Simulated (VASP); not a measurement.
# Li (Fm-3m) in VASP: a series of runs

One crystal, Li, is run at these levels: PBEsol, SVWN5, PBE, LDA; tasks: single point.

All numbers are computed with VASP 6.6.1; they aren't measurements. Logs are shortened: lines on timing, memory, paths and dates and some standing lists are left out, and cuts for length are marked.

## 1. Starting point

The structure is cubic, space group Fm-3m (No. 225). Conventional cell: a = 4.404 Å, b = 4.404 Å, c = 4.404 Å, α = 90.00°, β = 90.00°, γ = 90.00°. Around Li (site symmetry m-3m) lie 12 Li at 3.11 Å.

This isn't the form of Li at room conditions, which is bcc.

## 2. Single point, PBEsol

INCAR

```
SYSTEM = Li
PREC = Accurate
ENCUT = 520
EDIFF = 1E-6
ISMEAR = -1
SIGMA = 0.05
LREAL = .FALSE.
LASPH = .TRUE.
NELM = 100
ALGO = Normal
ISIF = 2
LWAVE = .FALSE.
LCHARG = .FALSE.
GGA = PS
NBANDS = 8
```

KPOINTS

```
Automatic mesh
0
G
  10 10 10
  0 0 0
```

POSCAR

```
Li
1.0
    0.0000000000      2.2020000000      2.2020000000
    2.2020000000      0.0000000000      2.2020000000
    2.2020000000      2.2020000000      0.0000000000
Li
1
Direct
    0.0000000000      0.0000000000      0.0000000000
```

Potentials or basis: VASP PAW PBE potentials, release 64 (Li_sv).

Run with:

```sh
$ cat potpaw_PBE.64/Li_sv/POTCAR > POTCAR
$ mpirun -np 1 vasp_std > vasp.out
```

OUTCAR:

```text
SYSTEM = Li
   PREC = Accurate
   ENCUT = 520
   EDIFF = 1E-6
   ISMEAR = -1
   LREAL = .FALSE.
   LASPH = .TRUE.
   NELM = 100
   ISIF = 2
   GGA = PS

 ion  position               nearest neighbor table
   1  0.000  0.000  0.000-

  LATTYP: Found a face centered cubic cell.
 ALAT       =     4.4040000000

  Lattice vectors:

 A1 = (   0.0000000000,   2.2020000000,   2.2020000000)
 A2 = (   2.2020000000,   0.0000000000,   2.2020000000)
 A3 = (   2.2020000000,   2.2020000000,   0.0000000000)

Analysis of symmetry for initial positions (statically):
=====================================================================
 Subroutine PRICEL returns:
 Original cell was already a primitive cell.

 Routine SETGRP: Setting up the symmetry group for a
 face centered cubic supercell.

 Subroutine GETGRP returns: Found 48 space group operations
 (whereof 48 operations were pure point group operations)
 out of a pool of 48 trial point group operations.

The static configuration has the point symmetry O_h .

Analysis of symmetry for dynamics (positions and initial velocities):
=====================================================================
 Subroutine PRICEL returns:
 Original cell was already a primitive cell.

 Routine SETGRP: Setting up the symmetry group for a
 face centered cubic supercell.

 Subroutine GETGRP returns: Found 48 space group operations
 (whereof 48 operations were pure point group operations)
 out of a pool of 48 trial point group operations.

The dynamic configuration has the point symmetry O_h .

 Subroutine INISYM returns: Found 48 space group operations
 (whereof 48 operations are pure point group operations),
 and found     1 'primitive' translations

----------------------------------------------------------------------------------------

                                     Primitive cell

  volume of cell :      21.3541

  direct lattice vectors                    reciprocal lattice vectors
     0.000000000  2.202000000  2.202000000    -0.227066303  0.227066303  0.227066303
     2.202000000  0.000000000  2.202000000     0.227066303 -0.227066303  0.227066303
     2.202000000  2.202000000  0.000000000     0.227066303  0.227066303 -0.227066303

  length of vectors
     3.114098264  3.114098264  3.114098264     0.393290374  0.393290374  0.393290374

  position of ions in fractional coordinates (direct lattice)
     0.000000000  0.000000000  0.000000000

  ion indices of the primitive-cell ions
   primitive index   ion index
                 1           1

----------------------------------------------------------------------------------------

 KPOINTS: Automatic mesh

Automatic generation of k-mesh.
 Grid dimensions read from file:
 generate k-points for:   10   10   10

 Generating k-lattice:

  Cartesian coordinates                     Fractional coordinates (reciprocal lattice)
    -0.022706630  0.022706630  0.022706630     0.100000000  0.000000000  0.000000000
     0.022706630 -0.022706630  0.022706630     0.000000000  0.100000000  0.000000000
     0.022706630  0.022706630 -0.022706630     0.000000000  0.000000000  0.100000000

  Length of vectors
     0.039329037  0.039329037  0.039329037

  Shift w.r.t. Gamma in fractional coordinates (k-lattice)
     0.000000000  0.000000000  0.000000000

 Subroutine IBZKPT returns following result:
 ===========================================

 Found     47 irreducible k-points:

 Following reciprocal coordinates:
            Coordinates               Weight
  0.000000  0.000000  0.000000      1.000000
  0.100000  0.000000  0.000000      8.000000
  0.200000  0.000000  0.000000      8.000000
  0.300000  0.000000  0.000000      8.000000
  0.400000  0.000000  0.000000      8.000000
  0.500000  0.000000  0.000000      4.000000
[... 16 lines left out ...]
  0.300000  0.300000  0.000000      6.000000
  0.400000  0.300000  0.000000     24.000000
 [... further k-points ...]
   k-points           NKPTS =     47   k-points in BZ     NKDIM =     47   number of bands    NBANDS=      8
   number of dos      NEDOS =    301   number of ions     NIONS =      1
   total plane-waves  NPLWV =  13824
   dimension x,y,z NGX =    24 NGY =   24 NGZ =   24
   dimension x,y,z NGXF=    48 NGYF=   48 NGZF=   48
   ions per type =               1
   NGX,Y,Z   is equivalent  to a cutoff of  12.81, 12.81, 12.81 a.u.
   NGXF,Y,Z  is equivalent  to a cutoff of  25.62, 25.62, 25.62 a.u.
 SYSTEM =  Li
   PREC   = accura    normal or accurate (medium, high low for compatibility)
   ISTART =      0    job   : 0-new  1-cont  2-samecut
   ICHARG =      2    charge: 1-file 2-atom 10-const
   ISPIN  =      1    spin polarized calculation?
   LNONCOLLINEAR =      F non collinear calculations
   LSORBIT =      F    spin-orbit coupling
   LASPH  =      T    aspherical Exc in radial PAW
   ENCUT  =  520.0 eV  38.22 Ry    6.18 a.u.   5.79  5.79  5.79*2*pi/ulx,y,z
   NELM   =    100;   NELMIN=  2; NELMDL= -5     # of ELM steps
[... 111 lines left out ...]
  band No.  band energies     occupation
      1     -45.5011      2.00000
      2       0.4898      0.44345
      3       3.2542      0.00000
      4      12.6843      0.00000
      5      12.6843      0.00000
      6      16.5136      0.00000
      7      16.5136      0.00000
      8      17.1167      0.00000

 k-point     7 :       0.1000    0.1000    0.0000
  band No.  band energies     occupation
      1     -45.5145      2.00000
      2      -2.7672      2.00000
      3      13.0390      0.00000
      4      13.0391      0.00000
      5      14.3202      0.00000
      6      15.7102      0.00000
      7      19.4061      0.00000
      8      19.8394      0.00000

 k-point     8 :       0.2000    0.1000    0.0000
  band No.  band energies     occupation
      1     -45.5114      2.00000
      2      -2.3570      2.00000
      3      10.6946      0.00000
      4      12.2106      0.00000
      5      14.1147      0.00000
      6      15.7750      0.00000
      7      17.4729      0.00000
      8      20.7600      0.00000

 k-point     9 :       0.3000    0.1000    0.0000
  band No.  band energies     occupation
      1     -45.5070      2.00000
      2      -1.5993      2.00000
      3       7.8081      0.00000
      4      11.7106      0.00000
      5      13.4878      0.00000
      6      15.2593      0.00000
      7      18.0257      0.00000
      8      20.0817      0.00000

 k-point    10 :       0.4000    0.1000    0.0000
  band No.  band energies     occupation
      1     -45.5029      2.00000
      2      -0.5295      2.00000
      3       5.2714      0.00000
      4      11.5885      0.00000
      5      12.6063      0.00000
      6      14.7257      0.00000
      7      18.7607      0.00000
      8      19.6728      0.00000
[... 78 lines left out ...]
 k-point    18 :       0.4000    0.2000    0.0000
  band No.  band energies     occupation
      1     -45.5019      2.00000
      2      -0.4234      2.00000
      3       6.3781      0.00000
      4      10.3490      0.00000
      5      10.7307      0.00000
      6      14.0006      0.00000
      7      17.2188      0.00000
      8      21.5907      0.00000

 k-point    19 :       0.5000    0.2000    0.0000
  band No.  band energies     occupation
      1     -45.4993      2.00000
      2       0.7951      0.00127
      3       4.1980      0.00000
      4       9.6845      0.00000
      5      10.5382      0.00000
      6      14.1794      0.00000
      7      19.5241      0.00000
      8      20.4239      0.00000

 k-point    20 :      -0.4000    0.2000    0.0000
  band No.  band energies     occupation
      1     -45.4990      2.00000
      2       1.1544      0.00000
      3       3.6475      0.00000
      4       9.0625      0.00000
      5      11.1329      0.00000
      6      14.5750      0.00000
      7      19.6428      0.00000
      8      21.2374      0.00000

 k-point    21 :      -0.3000    0.2000    0.0000
  band No.  band energies     occupation
      1     -45.5011      2.00000
      2      -0.0248      1.99976
      3       5.3630      0.00000
      4       8.9024      0.00000
      5      12.0882      0.00000
      6      15.2857      0.00000
      7      19.2694      0.00000
      8      20.3169      0.00000

 k-point    22 :      -0.2000    0.2000    0.0000
  band No.  band energies     occupation
      1     -45.5047      2.00000
      2      -1.1240      2.00000
      3       7.4069      0.00000
      4       9.4533      0.00000
      5      13.2516      0.00000
      6      16.3475      0.00000
      7      18.9331      0.00000
      8      19.0543      0.00000

 k-point    23 :       0.3000    0.3000    0.0000
  band No.  band energies     occupation
      1     -45.5031      2.00000
      2      -0.8765      2.00000
      3       9.8003      0.00000
      4       9.8003      0.00000
      5      10.1930      0.00000
      6      12.0081      0.00000
      7      14.9483      0.00000
      8      25.3369      0.00000

 k-point    24 :       0.4000    0.3000    0.0000
  band No.  band energies     occupation
      1     -45.5001      2.00000
      2       0.0016      1.99960
      3       7.6429      0.00000
      4       8.8231      0.00000
      5       9.4365      0.00000
      6      12.7583      0.00000
      7      15.3849      0.00000
      8      24.8753      0.00000

 [... further k-points ...]
[... 5 lines left out ...]
  --------------------------------------------------------------------------------------
  -------------------------------------------------------------------------------------
  Total       -0.1017159     -0.1017159     -0.1017159      0.0000000      0.0000000     -0.0000000
  in kB       -7.6316350     -7.6316350     -7.6316350      0.0000000      0.0000000     -0.0000000
  external PRESSURE =      -7.6316350 kB  Pullay stress =       0.0000000 kB

 VOLUME and BASIS-vectors are now :
 -----------------------------------------------------------------------------
  energy-cutoff  :      520.00
  volume of cell :       21.35
      direct lattice vectors                 reciprocal lattice vectors
     0.000000000  2.202000000  2.202000000    -0.227066303  0.227066303  0.227066303
     2.202000000  0.000000000  2.202000000     0.227066303 -0.227066303  0.227066303
     2.202000000  2.202000000  0.000000000     0.227066303  0.227066303 -0.227066303

 POSITION                                       TOTAL-FORCE (eV/Angst)
 -----------------------------------------------------------------------------------
      0.00000      0.00000      0.00000         0.000000      0.000000      0.000000
 -----------------------------------------------------------------------------------
    total drift:                               -0.000000      0.000000     -0.000000

  FREE ENERGIE OF THE ION-ELECTRON SYSTEM (eV)
  ---------------------------------------------------
  free  energy   TOTEN  =        -1.9668491586 eV

  energy  without entropy=       -1.9622709191  energy(sigma->0) =       -1.96456004
```

Run time: 2.4 s. Hardware: 1 thread of Intel Xeon 6975P-C (Granite Rapids), shared host; peak memory 0.13 GiB.

Results:

| Quantity | Value |
| --- | --- |
| Free energy | -1.9668 eV |
| Band gap on the k mesh | none (metal or under the smearing width) |

Caveat: the cutoff is under 1.25 times the usual one of these potentials, so pressure, stress and relaxed cells hold a basis-set (Pulay) error; the PAW data sets were made with another functional, which shifts forces and pressure a little.

## 3. Single point, SVWN5

This run uses another cell than the first one, of 22.21 Å³/atom, 1.040 times its volume.

INCAR

```
PREC = Accurate
ENCUT = 520
EDIFF = 1E-6
ISMEAR = -1
SIGMA = 0.1
LREAL = False
LASPH = True
NELM = 80
ALGO = Normal
ISIF = 2
LWAVE = False
LCHARG = True
GGA = VW
LELF = True
LVHAR = True
NBANDS = 8
```

KPOINTS

```
regular mesh
0
Gamma
  10 10 10
```

POSCAR

```
Li
1.0
    0.0000000000      2.2309770072      2.2309770072
    2.2309770072      0.0000000000      2.2309770072
    2.2309770072      2.2309770072      0.0000000000
Li
1
Direct
    0.0000000000      0.0000000000      0.0000000000
```

Potentials or basis: VASP PAW PBE potentials, release 64 (Li_sv).

Run with:

```sh
$ cat potpaw_PBE.64/Li_sv/POTCAR > POTCAR
$ mpirun -np 1 vasp_std > vasp.out
```

Wall time 4.7 s (1 thread of Intel Xeon 8259CL, shared host); peak memory 0.12 GiB.

It converged, with:

- Free energy: -2.0283 eV
- Band gap on the k mesh: none (metal or under the smearing width)

Levels at points of the mesh, in eV from the Fermi level:
| k point | band 1 | band 2 | band 3 | band 4 | band 5 | band 6 |
| --- | --- | --- | --- | --- | --- | --- |
| (0.00, 0.00, 0.00) | -45.64 | -3.33 | 13.17 | 13.17 | 13.17 | 17.27 |
| (0.50, 0.00, 0.00) | -45.62 | 0.06 | 2.73 | 11.62 | 11.62 | 15.74 |
| (0.50, 0.50, 0.00) | -45.62 | 1.48 | 4.49 | 7.85 | 7.85 | 10.16 |

Caveat: the cutoff is under 1.25 times the usual one of these potentials, so pressure, stress and relaxed cells hold a basis-set (Pulay) error; the PAW data sets were made with another functional, which shifts forces and pressure a little.

## 4. Single point, SVWN5

This run uses another cell than the first one, of 22.64 Å³/atom, 1.060 times its volume.

INCAR

```
PREC     = Accurate       # precision mode
ENCUT    = 520            # plane-wave cutoff, eV
EDIFF    = 1E-6           # SCF threshold, eV
ISMEAR   = -1             # smearing method
SIGMA    = 0.1            # smearing width, eV
LREAL    = F              # projectors in reciprocal space
LASPH    = T              # aspherical terms in the spheres
NELM     = 60             # most SCF steps
ALGO     = Normal         # electronic algorithm
ISIF     = 2              # what is computed and relaxed
LWAVE    = F              # write WAVECAR
LCHARG   = F              # write CHGCAR
GGA      = VW             # functional
NBANDS   = 8              # bands
```

KPOINTS is that of step 3.

POSCAR

```
Li
1.0
    0.0000000000      2.2451874350      2.2451874350
    2.2451874350      0.0000000000      2.2451874350
    2.2451874350      2.2451874350      0.0000000000
Li
1
Direct
    0.0000000000      0.0000000000      0.0000000000
```

Run with:

```sh
$ cat potpaw_PBE.64/Li_sv/POTCAR > POTCAR
$ mpirun -np 1 vasp_std > vasp.out
```

Wall time 4 s (1 thread of Intel Xeon 8259CL, shared host); peak memory 0.12 GiB.

The run converged. Its results:

```yaml
Free_energy: -2.0234 eV
Band_gap_on_the_k_mesh: none (metal or under the smearing width)
```

Levels at points of the mesh, in eV from the Fermi level:
```
           k point  band 1  band 2  band 3  band 4  band 5  band 6  band 7
(0.00, 0.00, 0.00)  -45.67   -3.31   13.00   13.00   13.00   17.06   17.06
(0.50, 0.00, 0.00)  -45.66    0.07    2.67   11.47   11.47   15.55   15.55
(0.50, 0.50, 0.00)  -45.65    1.47    4.43    7.75    7.75   10.05   14.00
```

Caveat: the cutoff is under 1.25 times the usual one of these potentials, so pressure, stress and relaxed cells hold a basis-set (Pulay) error; the PAW data sets were made with another functional, which shifts forces and pressure a little.

## 5. Single point, PBE

INCAR

```
SYSTEM = Li
PREC = Accurate
ENCUT = 520
EDIFF = 1E-6
ISMEAR = -1
SIGMA = 0.05
LREAL = .False.
LASPH = .True.
NELM = 60
ALGO = Normal
ISIF = 2
LWAVE = .False.
LCHARG = .True.
GGA = PE
LELF = .True.
LVHAR = .True.
NBANDS = 8
```

KPOINTS

```
Automatic mesh
0
Gamma
  10 10 10
  0 0 0
```

POSCAR

```
Li
1.0
    0.0000000000      2.2020000000      2.2020000000
    2.2020000000      0.0000000000      2.2020000000
    2.2020000000      2.2020000000      0.0000000000
Li
1
Direct
    0.0000000000      0.0000000000      0.0000000000
```

Run with:

```sh
$ cat potpaw_PBE.64/Li_sv/POTCAR > POTCAR
$ mpirun -np 1 vasp_std > vasp.out
```

Run time: 3.4 s. Hardware: 1 thread of Intel Xeon 6975P-C (Granite Rapids), shared host; peak memory 0.12 GiB.

The run converged. Its results:

```yaml
Free_energy: -1.9057 eV
Band_gap_on_the_k_mesh: none (metal or under the smearing width)
```

Levels at points of the mesh, in eV from the Fermi level:
```
           k point  band 1  band 2  band 3  band 4  band 5  band 6
(0.00, 0.00, 0.00)  -46.56   -3.43   13.89   13.89   13.89   17.70
(0.50, 0.00, 0.00)  -46.54    0.07    2.82   12.23   12.23   16.10
(0.50, 0.50, 0.00)  -46.54    1.55    4.58    8.20    8.20   10.36
```

Caveat: the cutoff is under 1.25 times the usual one of these potentials, so pressure, stress and relaxed cells hold a basis-set (Pulay) error.

## 6. Single point, LDA

INCAR

```
SYSTEM = Li
PREC = Accurate
ENCUT = 520
EDIFF = 1E-7
ISMEAR = 1
SIGMA = 0.1
LREAL = .FALSE.
LASPH = .TRUE.
NELM = 80
ALGO = Normal
ISIF = 2
LWAVE = .FALSE.
LCHARG = .TRUE.
GGA = CA
LELF = .TRUE.
LVHAR = .TRUE.
NBANDS = 8
```

KPOINTS

```
regular mesh
0
G
  10 10 10
  0 0 0
```

POSCAR is that of step 5.

Potentials or basis: VASP PAW LDA potentials, release 64 (Li_sv).

Run with:

```sh
$ cat potpaw_LDA.64/Li_sv/POTCAR > POTCAR
$ mpirun -np 1 vasp_std > vasp.out
```

Run time: 6.4 s. Hardware: 1 thread of Intel Xeon 6975P-C, shared host; peak memory 0.12 GiB.

Results (log left out):

- Free energy: -2.0341 eV
- Band gap on the k mesh: none (metal or under the smearing width)

Levels at points of the mesh, in eV from the Fermi level:
| k point | band 1 | band 2 | band 3 | band 4 | band 5 | band 6 |
| --- | --- | --- | --- | --- | --- | --- |
| (0.00, 0.00, 0.00) | -45.69 | -3.40 | 13.63 | 13.63 | 13.63 | 17.68 |
| (0.50, 0.00, 0.00) | -45.67 | 0.03 | 2.83 | 12.01 | 12.01 | 16.11 |
| (0.50, 0.50, 0.00) | -45.67 | 1.50 | 4.61 | 8.07 | 8.07 | 10.38 |

Caveat: the cutoff is under 1.25 times the usual one of these potentials, so pressure, stress and relaxed cells hold a basis-set (Pulay) error.

## 7. The runs side by side

```csv
level,potentials or basis,cell,smearing,gap on the mesh (eV)
PBEsol,"VASP PAW PBE potentials, release 64 (Li_sv)","Fm-3m, 21.35 Å³/atom",fermi-dirac 0.05 eV,none
SVWN5,"VASP PAW PBE potentials, release 64 (Li_sv)","Fm-3m, 22.21 Å³/atom",fermi-dirac 0.1 eV,none
SVWN5,"VASP PAW PBE potentials, release 64 (Li_sv)","Fm-3m, 22.64 Å³/atom",fermi-dirac 0.1 eV,none
PBE,"VASP PAW PBE potentials, release 64 (Li_sv)","Fm-3m, 21.35 Å³/atom",fermi-dirac 0.05 eV,none
LDA,"VASP PAW LDA potentials, release 64 (Li_sv)","Fm-3m, 21.35 Å³/atom",methfessel-paxton 0.1 eV,none
```

Alike in all rows: task single point; no spin polarisation; k mesh 10 × 10 × 10; cutoff (eV) 520.

Caveats: the cutoff is under 1.25 times the usual one of these potentials, so pressure, stress and relaxed cells hold a basis-set (Pulay) error; the PAW data sets were made with another functional, which shifts forces and pressure a little (some runs).

Absolute energies hang on the potentials; compare differences alone.
